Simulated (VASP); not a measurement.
# Ba16O15 (a cell with a defect) in VASP: single point with PBE

Aim: the single point of Ba16O15 (a cell with a defect) with PBE.

Program: VASP 6.6.1. These are calculated values, not measurements. Logs are shortened: lines on timing, memory, paths and dates and some standing lists are left out, and cuts for length are marked.

## (1) The cell of the first run

The cell holds a defect, 31 atoms: a = 9.653 Å, b = 9.653 Å, c = 9.653 Å, α = 109.47°, β = 109.47°, γ = 109.47°.

## (2) Single point, PBE, collinear spin, zero start

Input file INCAR:

```
SYSTEM = Ba16O15
PREC = Accurate ; ENCUT = 520
EDIFF = 1E-7 ; ISMEAR = -1
SIGMA = 0.01 ; LREAL = Auto
LASPH = .True. ; NELM = 150
ALGO = Normal ; ISIF = 2
LWAVE = .False. ; LCHARG = .False.
ISPIN = 2 ; MAGMOM = 0 0 0 0 0 0 0 0 0 0 0 0 0 0 0 0 0 0 0 0 0 0 0 0 0 0 0 0 0 0 0
LORBIT = 11 ; NUPDOWN = 0.0
GGA = PE ; NBANDS = 150
```

Input file KPOINTS:

```
Automatic mesh
0
Gamma
  1 1 1
  0 0 0
```

Input file POSCAR:

```
Ba16O15
1.0
   -5.5733235000      5.5733235000      5.5733235000
    5.5733235000     -5.5733235000      5.5733235000
    5.5733235000      5.5733235000     -5.5733235000
Ba O
16 15
Direct
    0.0000000000      0.0000000000      0.0000000000
    0.0000000000      0.2500000000      0.7500000000
    0.0000000000      0.5000000000      0.5000000000
    0.0000000000      0.7500000000      0.2500000000
    0.2500000000      0.0000000000      0.7500000000
    0.2404826755      0.2404826755      0.5000000000
    0.2404826755      0.5000000000      0.2404826755
    0.2500000000      0.7500000000      0.0000000000
    0.5000000000      0.0000000000      0.5000000000
    0.5000000000      0.2404826755      0.2404826755
    0.5000000000      0.5000000000      0.0000000000
    0.5000000000      0.7595173245      0.7595173245
    0.7500000000      0.0000000000      0.2500000000
    0.7500000000      0.2500000000      0.0000000000
    0.7595173245      0.5000000000      0.7595173245
    0.7595173245      0.7595173245      0.5000000000
    0.0000000000      0.0000000000      0.5000000000
    0.0000360783      0.2500180391      0.2500180391
    0.0000000000      0.5000000000      0.0000000000
   -0.0000360783      0.7499819609      0.7499819609
    0.2500180391      0.0000360783      0.2500180391
    0.2500180391      0.2500180391      0.0000360783
    0.2500180391      0.5000000000      0.7499819609
    0.2500180391      0.7499819609      0.5000000000
    0.5000000000      0.0000000000      0.0000000000
    0.5000000000      0.2500180391      0.7499819609
    0.5000000000      0.7499819609      0.2500180391
    0.7499819609     -0.0000360783      0.7499819609
    0.7499819609      0.2500180391      0.5000000000
    0.7499819609      0.5000000000      0.2500180391
    0.7499819609      0.7499819609     -0.0000360783
```

Potentials or basis: VASP PAW PBE potentials, release 64 (Ba_sv, O).

Command:

```console
$ cat potpaw_PBE.64/Ba_sv/POTCAR potpaw_PBE.64/O/POTCAR > POTCAR
$ mpirun -np 1 vasp_gam > vasp.out
```

OUTCAR:

```text
SYSTEM = Ba16O15
   PREC = Accurate
   ENCUT = 520
   EDIFF = 1E-7
   ISMEAR = -1
   LREAL = Auto
   LASPH = .True.
   NELM = 150
   ISIF = 2
   ISPIN = 2
   LORBIT = 11
   NUPDOWN = 0.0
   GGA = PE

 ion  position               nearest neighbor table
   1  0.000  0.000  0.000-  18 2.79  20 2.79  21 2.79  22 2.79  28 2.79  31 2.79   2 3.94   4 3.94
                             5 3.94   8 3.94  13 3.94  14 3.94  10 3.94   7 3.94   6 3.94  16 3.94
   2  0.000  0.250  0.750-  17 2.79  19 2.79  23 2.79  29 2.79  28 2.79  22 2.79  16 3.87  15 3.87
                             7 3.87   6 3.87   8 3.94  11 3.94   9 3.94   5 3.94   1 3.94  14 3.94
   3  0.000  0.500  0.500-  24 2.79  29 2.79  23 2.79  30 2.79  18 2.79  20 2.79   5 3.94  13 3.94
                             2 3.94   8 3.94  14 3.94   4 3.94  12 3.94  10 3.94   7 3.94  15 3.94
   4  0.000  0.750  0.250-  17 2.79  19 2.79  24 2.79  30 2.79  21 2.79  31 2.79   6 3.87   7 3.87
                            15 3.87  16 3.87   9 3.94  14 3.94  11 3.94   1 3.94   3 3.94   8 3.94
   5  0.250  0.000  0.750-  17 2.79  25 2.79  24 2.79  26 2.79  22 2.79  20 2.79  16 3.87  12 3.87
                            10 3.87   6 3.87  14 3.94  11 3.94   3 3.94   2 3.94   1 3.94   8 3.94
   6  0.240  0.240  0.500-  17 2.68  18 2.79  21 2.79  23 2.79  26 2.79  13 3.87   4 3.87   2 3.87
                             5 3.87   3 3.94   9 3.94  11 3.94   1 3.94  12 4.09   7 4.09  15 4.09
   7  0.240  0.500  0.240-  19 2.68  18 2.79  22 2.79  24 2.79  27 2.79   4 3.87   2 3.87  14 3.87
                             8 3.87   9 3.94   3 3.94  11 3.94   1 3.94   6 4.09  12 4.09  16 4.09
   8  0.250  0.750  0.000-  19 2.79  25 2.79  23 2.79  27 2.79  21 2.79  20 2.79  12 3.87  15 3.87
                             7 3.87  10 3.87  13 3.94   2 3.94   5 3.94   1 3.94   9 3.94   4 3.94
   9  0.500  0.000  0.500-  24 2.79  29 2.79  27 2.79  26 2.79  28 2.79  21 2.79   2 3.94   4 3.94
[... 16 lines left out ...]
  18  0.000  0.250  0.250-   1 2.79   3 2.79  13 2.79  14 2.79   7 2.79   6 2.79
  19  0.000  0.500  0.000-   7 2.68  15 2.68   2 2.79   8 2.79  14 2.79   4 2.79
  20  1.000  0.750  0.750-   1 2.79   3 2.79   5 2.79   8 2.79  15 2.79  16 2.79
  21  0.250  0.000  0.250-   1 2.79   9 2.79   8 2.79   4 2.79  10 2.79   6 2.79
  22  0.250  0.250  0.000-   1 2.79  11 2.79   5 2.79   2 2.79  10 2.79   7 2.79
  23  0.250  0.500  0.750-   3 2.79  11 2.79   8 2.79   2 2.79   6 2.79  12 2.79
  24  0.250  0.750  0.500-   3 2.79   9 2.79   5 2.79   4 2.79   7 2.79  12 2.79
  25  0.500  0.000  0.000-  10 2.68  12 2.68   5 2.79   8 2.79  13 2.79  14 2.79
  26  0.500  0.250  0.750-   9 2.79  11 2.79   5 2.79  14 2.79   6 2.79  15 2.79
  27  0.500  0.750  0.250-   9 2.79  11 2.79   8 2.79  13 2.79  16 2.79   7 2.79
  28  0.750  1.000  0.750-   1 2.79   9 2.79   2 2.79  14 2.79  12 2.79  16 2.79
  29  0.750  0.250  0.500-   3 2.79   9 2.79   2 2.79  13 2.79  10 2.79  15 2.79
  30  0.750  0.500  0.250-   3 2.79  11 2.79   4 2.79  14 2.79  16 2.79  10 2.79
  31  0.750  0.750  1.000-   1 2.79  11 2.79   4 2.79  13 2.79  12 2.79  15 2.79

  LATTYP: Found a body centered cubic cell.
 ALAT       =    11.1466470000

  Lattice vectors:

 A1 = (  -5.5733235000,   5.5733235000,   5.5733235000)
 A2 = (   5.5733235000,  -5.5733235000,   5.5733235000)
 A3 = (   5.5733235000,   5.5733235000,  -5.5733235000)

Analysis of symmetry for initial positions (statically):
=====================================================================
 Subroutine PRICEL returns:
 Original cell was already a primitive cell.

 Routine SETGRP: Setting up the symmetry group for a
 body centered cubic supercell.

 Subroutine GETGRP returns: Found 48 space group operations
 (whereof 12 operations were pure point group operations)
 out of a pool of 48 trial point group operations.

The static configuration has the point symmetry D_3d.
 The point group associated with its full space group is O_h .

Analysis of symmetry for dynamics (positions and initial velocities):
=====================================================================
 Subroutine PRICEL returns:
 Original cell was already a primitive cell.

 Routine SETGRP: Setting up the symmetry group for a
 body centered cubic supercell.

 Subroutine GETGRP returns: Found 48 space group operations
 (whereof 12 operations were pure point group operations)
 out of a pool of 48 trial point group operations.

The dynamic configuration has the point symmetry D_3d.
 The point group associated with its full space group is O_h .

Analysis of structural, dynamic, and magnetic symmetry:
=====================================================================
 Subroutine PRICEL returns:
 Original cell was already a primitive cell.

 Routine SETGRP: Setting up the symmetry group for a
 body centered cubic supercell.

 Subroutine GETGRP returns: Found 48 space group operations
 (whereof 12 operations were pure point group operations)
 out of a pool of 48 trial point group operations.

The overall configuration has the point symmetry D_3d.
 The point group associated with its full space group is O_h .

 Subroutine INISYM returns: Found 48 space group operations
 (whereof 12 operations are pure point group operations),
 and found     1 'primitive' translations

----------------------------------------------------------------------------------------

                                     Primitive cell

  volume of cell :     692.4728

  direct lattice vectors                    reciprocal lattice vectors
    -5.573323500  5.573323500  5.573323500     0.000000000  0.089713077  0.089713077
[... 116 lines left out ...]
   LSORBIT =      F    spin-orbit coupling
   LASPH  =      T    aspherical Exc in radial PAW
   ENCUT  =  520.0 eV  38.22 Ry    6.18 a.u.  17.95 17.95 17.95*2*pi/ulx,y,z
   NELM   =    150;   NELMIN=  2; NELMDL= -5     # of ELM steps
   EDIFF  = 0.1E-06   stopping-criterion for ELM
   LREAL  =      T    real-space projection
   EDIFFG = 0.1E-05   stopping-criterion for IOM
   NSW    =      0    number of steps for IOM
   IBRION =     -1    ionic relax: 0-MD 1-quasi-New 2-CG
   NFREE  =      0    steps in history (QN), initial steepest desc. (CG)
   ISIF   =      2    stress and relaxation
   ISYM   =      2    0-nonsym 1-usesym 2-fastsym
   POTIM  = 0.5000    time-step for ionic-motion
   TEBEG  =    0.0;   TEEND  =   0.0 temperature during run
   PSTRESS=    0.0 pullay stress
   NELECT =     250.0000    total number of electrons
   NUPDOWN=       0.0000    fix difference up-down
   EMIN   =  10.00;   EMAX   =-10.00  energy-range for DOS
   EFERMI =   0.00;   METHOD = LEGACY
   ISMEAR =    -1;   SIGMA  =   0.01  broadening in eV -4-tet -1-fermi 0-gaus
   EFERMI_NEDOS =   21; number of points for ismear=-14 and -15
   IALGO  =     38    algorithm
   IMIX   =      4    mixing-type and parameters
     AMIX     =   0.40;   BMIX     =  1.00
     AMIX_MAG =   1.60;   BMIX_MAG =  1.00
  volume/ion in A,a.u.               =      22.34       150.74
  Fermi-wavevector in a.u.,A,eV,Ry     =   1.165701  2.202856 18.488404  1.358859
  Thomas-Fermi vector in A             =   2.302224
   LORBIT       =     11    0 simple, 1 ext, 2 COOP (PROOUT), +10 PAW based schemes
   GGA     = PE    functional components
   LHFCALC =     F    Hartree Fock is set to
   AEXX    =    0.0000 exact exchange contribution
   IVDW    =     0    specifies the selected vdW correction
   LEPSILON=     F    determine dielectric tensor
   LRPA    =     F    only Hartree local field effects (RPA)
 spin polarized calculation
  energy-cutoff  :      520.00
  volume of cell :      692.47
 maximum number of plane-waves:      9303
 NGX is ok and might be reduce to    70
   NGX = 35   NGY = 35   NGZ = 35

 number of electron     250.0000069 magnetization      -0.0000000

 number of electron     250.0000069 magnetization       0.0000000

 Free energy of the ion-electron system (eV)
  ---------------------------------------------------
  ext. energy  EPLUGINS =         0.00000000
  ---------------------------------------------------
  free energy    TOTEN  =      -176.57185102 eV

  energy without entropy =     -176.54590791  energy(sigma->0) =     -176.55887947

 E-fermi :   3.6621     XC(G=0):  -9.4842

 val. band max:        3.6492730783   @ k =   0.0000   0.0000   0.0000
 cond. band min:       3.6877224434   @ k =   0.0000   0.0000   0.0000
 fundamental gap:      0.0384493650
 Fermi energy:         3.6621613930

 spin component 1

 k-point     1 :       0.0000    0.0000    0.0000
  band No.  band energies     occupation
      1     -24.2585      1.00000
      2     -24.0750      1.00000
      3     -24.0750      1.00000
      4     -24.0675      1.00000
      5     -24.0675      1.00000
      6     -24.0675      1.00000
[... 129 lines left out ...]
    136       6.3569      0.00000
    137       6.3569      0.00000
 Fermi energy:         3.6621356214

 spin component 2

 k-point     1 :       0.0000    0.0000    0.0000
  band No.  band energies     occupation
      1     -24.2585      1.00000
      2     -24.0750      1.00000
      3     -24.0750      1.00000
      4     -24.0675      1.00000
      5     -24.0675      1.00000
      6     -24.0675      1.00000
[... 129 lines left out ...]
    136       6.3569      0.00000
    137       6.3569      0.00000
 [bands above 137 left out]

------------------------ aborting loop because EDIFF is reached ----------------------------------------

  FORCE on cell =-STRESS in cart. coord.  units (eV):
  Direction    XX          YY          ZZ          XY          YZ          ZX
  --------------------------------------------------------------------------------------
  -------------------------------------------------------------------------------------
  Total       13.9316904     13.9316904     13.9316904     -0.0000000     -0.0000000     -0.0000000
  in kB       32.2338107     32.2338107     32.2338107     -0.0000000     -0.0000000     -0.0000000
  external PRESSURE =      32.2338107 kB  Pullay stress =       0.0000000 kB

 VOLUME and BASIS-vectors are now :
 -----------------------------------------------------------------------------
  energy-cutoff  :      520.00
  volume of cell :      692.47
      direct lattice vectors                 reciprocal lattice vectors
    -5.573323500  5.573323500  5.573323500     0.000000000  0.089713077  0.089713077
     5.573323500 -5.573323500  5.573323500     0.089713077  0.000000000  0.089713077
     5.573323500  5.573323500 -5.573323500     0.089713077  0.089713077  0.000000000

 POSITION                                       TOTAL-FORCE (eV/Angst)
 -----------------------------------------------------------------------------------
      0.00000      0.00000      0.00000         0.000000     -0.000000     -0.000000
      5.57332      2.78666     -2.78666         0.000000     -0.000000     -0.000000
      5.57332      0.00000      0.00000         0.000000     -0.000000     -0.000000
      5.57332     -2.78666      2.78666         0.000000     -0.000000     -0.000000
      2.78666      5.57332     -2.78666         0.000000     -0.000000     -0.000000
      2.78666      2.78666     -0.10609         0.000000     -0.000000      0.051430
[... 23 lines left out ...]
      0.00020      2.78666      5.57312         0.012400     -0.000000     -0.012400
      5.57312      5.57312      2.78666        -0.012400     -0.012400      0.000000
 -----------------------------------------------------------------------------------
    total drift:                                0.000005      0.000005     -0.000007

  FREE ENERGIE OF THE ION-ELECTRON SYSTEM (eV)
  ---------------------------------------------------
  free  energy   TOTEN  =      -176.5718510196 eV

  energy  without entropy=     -176.5459079130  energy(sigma->0) =     -176.55887947

 total charge

# of ion       s       p       d       tot
------------------------------------------
    1        2.013   5.633   0.319   7.966
    2        2.015   5.633   0.321   7.969
    3        2.013   5.633   0.319   7.966
    4        2.015   5.633   0.321   7.969
    5        2.015   5.633   0.321   7.969
    6        2.027   5.613   0.333   7.973
[... 23 lines left out ...]
   30        1.555   3.384   0.000   4.938
   31        1.555   3.384   0.000   4.938
--------------------------------------------------
tot         55.644 140.770   5.201 201.614

 magnetization (x)

# of ion       s       p       d       tot
------------------------------------------
    1       -0.000   0.000   0.000   0.000
    2       -0.000   0.000   0.000   0.000
    3       -0.000   0.000   0.000   0.000
    4       -0.000   0.000   0.000   0.000
    5       -0.000   0.000   0.000   0.000
    6       -0.000  -0.000   0.000  -0.000
[... 23 lines left out ...]
   30       -0.000  -0.000   0.000  -0.000
   31       -0.000  -0.000   0.000  -0.000
--------------------------------------------------
tot         -0.000  -0.000   0.000   0.000
```

It took 7.9 min on 1 thread of Intel Xeon Platinum 8488C (Sapphire Rapids), shared host; peak memory 1 GiB.

What came out:

* Free energy: -176.5719 eV
* Pressure: 3.2 GPa
* Largest force: 0.051 eV/Å
* Net moment: 0.00 μB per cell
* Valence electrons inside the program's atomic spheres: Ba 7.97; O 4.95, 4.94 (each value once)

Forces on the atoms (eV/Å):
```
Ba   0.000  0.000  0.000
Ba   0.000  0.000  0.000
Ba   0.000  0.000  0.000
Ba   0.000  0.000  0.000
Ba   0.000  0.000  0.000
Ba   0.000  0.000  0.051
Ba   0.000  0.051  0.000
Ba   0.000  0.000  0.000
Ba   0.000  0.000  0.000
Ba   0.051  0.000  0.000
Ba   0.000  0.000  0.000
Ba  -0.051  0.000  0.000
Ba   0.000  0.000  0.000
Ba   0.000  0.000  0.000
Ba   0.000 -0.051  0.000
Ba   0.000  0.000 -0.051
O    0.000  0.000  0.000
O    0.000  0.012  0.012
O    0.000  0.000  0.000
O    0.000 -0.012 -0.012
O    0.012  0.000  0.012
O    0.012  0.012  0.000
O   -0.012  0.000  0.012
O   -0.012  0.012  0.000
O    0.000  0.000  0.000
O    0.000 -0.012  0.012
O    0.000  0.012 -0.012
O   -0.012  0.000 -0.012
O    0.012 -0.012  0.000
O    0.012  0.000 -0.012
O   -0.012 -0.012  0.000
```

Caveat: the k points lie up to 0.80 Å⁻¹ apart; spin-orbit coupling is left out, which moves the levels of the heavy elements; the total moment is fixed, so each spin has its own Fermi level.
